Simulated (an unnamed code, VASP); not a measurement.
# MgB2 in two plane-wave programs, part 2 of 2

Aim: how closely do two programs agree when they are given the same cell, functional and k mesh? The cell is taken from a series of runs on this material, whose earlier steps may have relaxed, scaled, displaced or heated it; both programs get it as it stands.

VASP 6.6.1 and the unnamed code.

So far: The starting structure; VASP: relaxation of cell and atoms, r2SCAN with rVV10.

**3. The unnamed code: relaxation of cell and atoms, r2SCAN with rVV10**

Level of this step: the unnamed code beside VASP: Kohn-Sham DFT, plane waves, r2SCAN with rVV10 (unnamed code).

The unnamed code runs on its default PAW (the set named soft_2) files.

The same cell, functional, mesh and smearing now go to the unnamed code, which takes its cutoff from its data sets.

Contents of input.yaml:

```yaml
crystal:
  lattice:
    - [3.0823, 0.0, 0.0]
    - [-1.54115, 2.6693501021, 0.0]
    - [0.0, 0.0, 3.51461]
  atoms:
    - { symbol: Mg, position: [0.0, 0.0, 0.0] }
    - { symbol: B, position: [0.3333333333, 0.6666666667, 0.5] }
    - { symbol: B, position: [0.6666666667, 0.3333333333, 0.5] }
kpoints:
  mp_grid: { grid: [12, 12, 9] }
scf:
  occupations: { method: fermi_dirac, width: 0.05 }
hamiltonian:
  xc: r2scan
  pseudopotentials: { kind: paw }
  dispersion: rvv10
relax:
  f_tol: 0.01
  max_steps: 60
  cell: { stress_tol: 0.02 }
output:
  forces: true
  stress: true
```

Started as:

```console
dft run input.yaml --threads 4 --pin off --max-ram 8192MiB --backend cpu --events-out ev --progress --plain --runs-dir out
```

Numbers of over 12 decimals in the logs are rounded to 6 here.

The program printed:

```text
Engine: dft, x86_64-unknown-linux-gnu
Pseudopotentials: kind: paw
Pseudopotential: Mg, paw, valence charge 10, recommended cutoff 500 eV (meta_gga), Mg.paw
Pseudopotential: B, paw, valence charge 3, recommended cutoff 500 eV (meta_gga), B.paw
Functional definition: r2SCAN+rVV10
  parameter k0 = 0.174
  parameter k1 = 0.065
  parameter a1 = 4.9479
  exchange = r2scan_x(k0 = k0, k1 = k1, a1 = a1)
  correlation = r2scan_c + rvv10(11.95, 0.0093)
Crystal: 3 atoms, lattice volume = 28.917 Å³
Basis set: ecut = 500 eV, 745 PW (Γ), exchange–correlation on 108×108×120 points (64 copies of the dense FFT grid, shifted against one another)
Bands: 12, of which v1, the nominal top of the filled ones, is band 8 counted from 1 (7 counted from 0)
Symmetry: 24 space group operations
Space group: P6/mmm (ITA 191), of the structure as read, at distance tolerance 3.1e-5 Å
k-points: 95 of 1296
Non-local potential: Mg, projectors of the file, l = 0: 3, l = 1: 2, l = 2: 1
Non-local potential: B, projectors of the file, l = 0: 2, l = 1: 2, l = 2: 1
PAW form: soft (Blöchl's): semilocal exchange-correlation on the pseudo side does not see the compensation charge
rVV10 density: all electrons in the spheres
PAW frozen core: Mg, regenerated for the run's functional (the file was generated under x = pbe(κ = 0.804, μ = 0.219515), c = pbe(β = 0.066725))
PAW frozen core: B, regenerated for the run's functional (the file was generated under x = pbe(κ = 0.804, μ = 0.219515), c = pbe(β = 0.066725))
PAW one-centre angular grid: Mg, 302 points (default); XC on 224 Gauss nodes
PAW one-centre angular grid: B, 302 points (default); XC on 160 Gauss nodes
Initial density: superposition of atomic densities (neutral atoms: chi_scale 0, normalization atom), corrected by the library's trained network
Initial wavefunctions: pseudopotential atomic-orbital guess
Functional: x = r2scan, c = r2scan + rvv10(b = 11.95, C = 0.0093); τ floored in thin density (d = 2e-4 eV/Å³)
SCF iter   1: F=—  HF=-2239.365901 eV  |F-HF|=—  |Δ(HF+E_count)|=         —  Δρ=7.16e-3  dr2=4.93e-3  dr2_τ=2.18e-1  ethr=1.77e-3  ⟨swp⟩=5.5  Hψ=6597  notcnv=0
preconditioner: auto → none  [metal: Δε(μ)=0.041 eV  Ē_g=11.982 eV  σ=0.050 eV  W_gap=0.19  n_scr=8 (ndim 8)  ℏωp=19.5 eV  f_vac=0.000  D(μ)=0.46/eV (n_scr^D=0)  sad-step TF]
SCF iter   2: F=—  HF=-2239.427861 eV  |F-HF|=—  |Δ(HF+E_count)|=   6.20e-2  Δρ=3.83e-3  dr2=1.93e-3  dr2_τ=5.03e-5  ethr=3.08e-5  ⟨swp⟩=2.0  Hψ=3039  notcnv=0  defer=1
SCF iter   3: F=—  HF=-2239.428482 eV  |F-HF|=—  |Δ(HF+E_count)|=   6.21e-4  Δρ=9.82e-4  dr2=1.54e-4  dr2_τ=4.88e-6  ethr=1.20e-5  ⟨swp⟩=2.4  Hψ=1905  notcnv=0  defer=1
SCF iter   4: F=—  HF=-2239.428516 eV  |F-HF|=—  |Δ(HF+E_count)|=   3.46e-5  Δρ=1.37e-4  dr2=5.29e-6  dr2_τ=5.59e-7  ethr=9.63e-7  ⟨swp⟩=2.1  Hψ=1395  notcnv=0  defer=1
SCF iter   5: F=—  HF=-2239.428519 eV  |F-HF|=—  |Δ(HF+E_count)|=   2.75e-6  Δρ=2.66e-5  dr2=1.07e-7  dr2_τ=9.42e-9  ethr=3.31e-8  ⟨swp⟩=2.0  Hψ=1445  notcnv=0  defer=1
SCF iter   6: F=-2239.428519 eV  HF=-2239.428519 eV  |F-HF|=1.53e-9  |Δ(HF+E_count)|=   2.37e-7  Δρ=3.52e-6  dr2=4.36e-9  dr2_τ=8.85e-11  ethr=6.25e-10  ⟨swp⟩=4.3  Hψ=3430  notcnv=0
SCF 1 converged in 6 iterations: F = -2239.428519 eV  dr2 = 4.36e-9
  greatest PAW one-centre occupation: 1.000 electrons in one spin orbital (limit 2), on the Mg atom at site 0 (counted from 0), in its partial waves of l = 0
relax step   1: F+E_penalty+E_count = -2239.42851933 eV  Δ(F+E_penalty+E_count) = +0.000e0 eV  max|allowed force component| = 3.701e-17 eV/Å  Δτ_max = 0.0000 Å  P = -2.091 GPa  Ω = 28.917 Å³  (6 SCF iters, dr2 threshold 1.00e-7 eV, accepted)
[...]
relax step   2: F+E_penalty+E_count = -2239.43090277 eV  Δ(F+E_penalty+E_count) = -2.383e-3 eV  max|allowed force component| = 2.776e-16 eV/Å  Δτ_max = 0.0000 Å  P = -0.682 GPa  Ω = 28.639 Å³  energy of the carried Pulay correction = +5.440e-5 eV  (4 SCF iters, dr2 threshold 3.00e-7 eV, accepted)
[...]
relax step   3: F+E_penalty+E_count = -2239.43118654 eV  Δ(F+E_penalty+E_count) = -2.838e-4 eV  max|allowed force component| = 1.480e-16 eV/Å  Δτ_max = 0.0000 Å  P = +0.035 GPa  Ω = 28.516 Å³  energy of the carried Pulay correction = +7.725e-5 eV  (3 SCF iters, dr2 threshold 3.00e-7 eV, accepted)
[...]
relax step   4: F+E_penalty+E_count = -2239.43119297 eV  Δ(F+E_penalty+E_count) = -6.430e-6 eV  max|allowed force component| = 3.084e-17 eV/Å  Δτ_max = 0.0000 Å  P = +0.006 GPa  Ω = 28.516 Å³  energy of the carried Pulay correction = +7.799e-5 eV  (3 SCF iters, dr2 threshold 2.30e-8 eV, accepted)
[...]
relax step   5: F+E_penalty+E_count = -2239.43119293 eV  Δ(F+E_penalty+E_count) = +3.685e-8 eV  max|allowed force component| = 1.295e-16 eV/Å  Δτ_max = 0.0000 Å  P = -0.000 GPa  Ω = 28.518 Å³  energy of the carried Pulay correction = +7.738e-5 eV  (2 SCF iters, dr2 threshold 3.99e-9 eV, accepted)
[...]
relax step   6: F+E_penalty+E_count = -2239.43111546 eV  Δ(F+E_penalty+E_count) = +7.748e-5 eV  max|allowed force component| = 1.480e-16 eV/Å  Δτ_max = 0.0000 Å  P = -0.001 GPa  Ω = 28.518 Å³  stress off target by 8.28e-4 GPa  SCF on the basis re-selected at this cell (its energy is not comparable with the rows above)  (5 SCF iters)
basis re-selected at this cell: Δ(F+E_penalty+E_count) = +7.748e-5 eV, ΔP = -0.000 GPa vs the last step (what re-selecting the basis moved, of the pressure what is left beyond the Pulay correction that the steps carried, after the strain that the cell walked since its last selection, with what the two solves' SCF thresholds leave and, on support functions, any second-order correction that the steps lacked; it is no m [...]
SCF converged after 5 iterations
Free energy (F): -2239.431115 eV
Harris-Foulkes:  -2239.431115 eV  (|F-HF|=1.36e-12)
Internal energy: -2239.426702 eV  (E = F + TS)
E sigma→0 (E₀):  -2239.428909 eV
Entropy (-TS):   -0.004413 eV (-1.471 meV/atom)
Fermi energy:    9.390775 eV
--- Per-component energies (eV) ---
  E_band       = -306.920411
  E_kinetic    = 173.803784
  E_local      = -1513.699356  (includes V_loc(G=0)·N_el)
  E_nonlocal   = 117.908683
  E_hartree    = 539.632694
  E_xc         = -90.293078
  E_vxc        = -122.855795  (∫ρ·V_xc dr)
  E_paw        = -455.779064  (= ΣΔE_a)
  E_vpaw       = -47.821796  (= ΣTr[D̂ρ^β])
  E_aug_tail   = -0.000006  (compensation charges beyond the density's cutoff)
  E_vtau       = 6.478695  (kinetic-family band-sum trace: ∫τ·v_τ [+ j·A + Jᵃ·Aᵃ] dr)
  E_ewald      = -1010.937267
  E_core_change = -0.063092  (= ΣΔE_core)
  E_smearing   = -0.004413  (= −TS)
  E_closure    = 0.000000  (closes the sum)
  Σ components = -2239.431115   (vs F -2239.431115, Δ=0.00e0)
--- Forces (eV/Å), atoms counted from 1 ---
  atom   1  Mg     0.00000000     0.00000000     0.00000000
  atom   2  B      0.00000000     0.00000000     0.00000000
  atom   3  B      0.00000000    -0.00000000    -0.00000000
  max |Σ_I F_I| component: 5.92e-31 eV/Å
--- Stress (GPa, compression-positive) ---
       -0.000828      -0.000000       0.000000
       -0.000000      -0.000828       0.000000
        0.000000       0.000000      -0.000161
  P = ⅓ Tr σ = -0.0006 GPa (-0.006 kbar)
--- Relaxed structure (5 steps of the walk, 5 accepted, 1 SCFs on fresh bases) ---
  F+E_penalty+E_count = -2239.43111546 eV   max|allowed force component| = 1.480e-16 eV/Å   (the final SCF, on the basis selected at the relaxed cell)
  cell:  # Å, volume = 28.5180 Å³
    - [3.069502, 0.0, 0.0]
    - [-1.534751, 2.658267, 0.0]
    - [0.0, 0.0, 3.495044]
  atoms:
    - { symbol: Mg, position: [0, 0, 0.0] }
    - { symbol: B, position: [0.333333, 0.666667, 0.500000] }
    - { symbol: B, position: [0.666667, 0.333333, 0.500000] }
```

The job ended after 4.9 s (4 threads of Intel Xeon Platinum 8559C (Emerald Rapids), shared host; peak memory 0.52 GiB).

**4. Side by side**

Known differences besides the potentials themselves: VASP keeps PBE cores, the unnamed code makes them for the functional; the data sets hold 16 valence electrons in the unnamed code (on its default PAW (the set named soft_2) files) and 8 in VASP; the cutoff is 500 eV in the unnamed code and 600 eV in VASP; the unnamed code adds a Pulay correction to the stress that steers its cell, VASP none. Total energies have different zeros and are not compared.

Compared:

```csv
quantity,unnamed code,VASP,difference
volume (Å³),28.52,28.44,+0.28 %
"edge a after relaxation, in the typed setting (Å)",3.070,3.068,+0.06 %
"edge c after relaxation, in the typed setting (Å)",3.495,3.489,+0.16 %
```

**5. Summary of results**

```yaml
difference_in_volume_relaxation_of_cell_and_atoms_r2scan_with_rvv10: 0.28 %
```

**Reading.** The difference in volume is 0.28 % (relaxation of cell and atoms, r2SCAN with rVV10), within the 1.2 % picked in this series as the mark of a large difference, as far as the stopping tolerances let one tell. The data sets hold unlike numbers of valence electrons (16 in the unnamed code and 8 in VASP), so part of the differences may come from the potentials. Such differences can come from data sets, numerical settings and the points named under the comparisons, not from the functional's error against experiment.

[Lines on the potential files, build, host, timing and source positions are cut from VASP's logs without a mark.]

[Logs are printed without paths, hosts, clocks, repeated set-up lines and the standing remarks that a program may print on its own settings, such as how far it seeks lower states.]

[Hosts, paths, dates, database ids (printed as entryN), source tags and the programs' standing remarks are cut or masked in the printed files.]

[VASP runs that did not converge can be left out without a line of their own.]
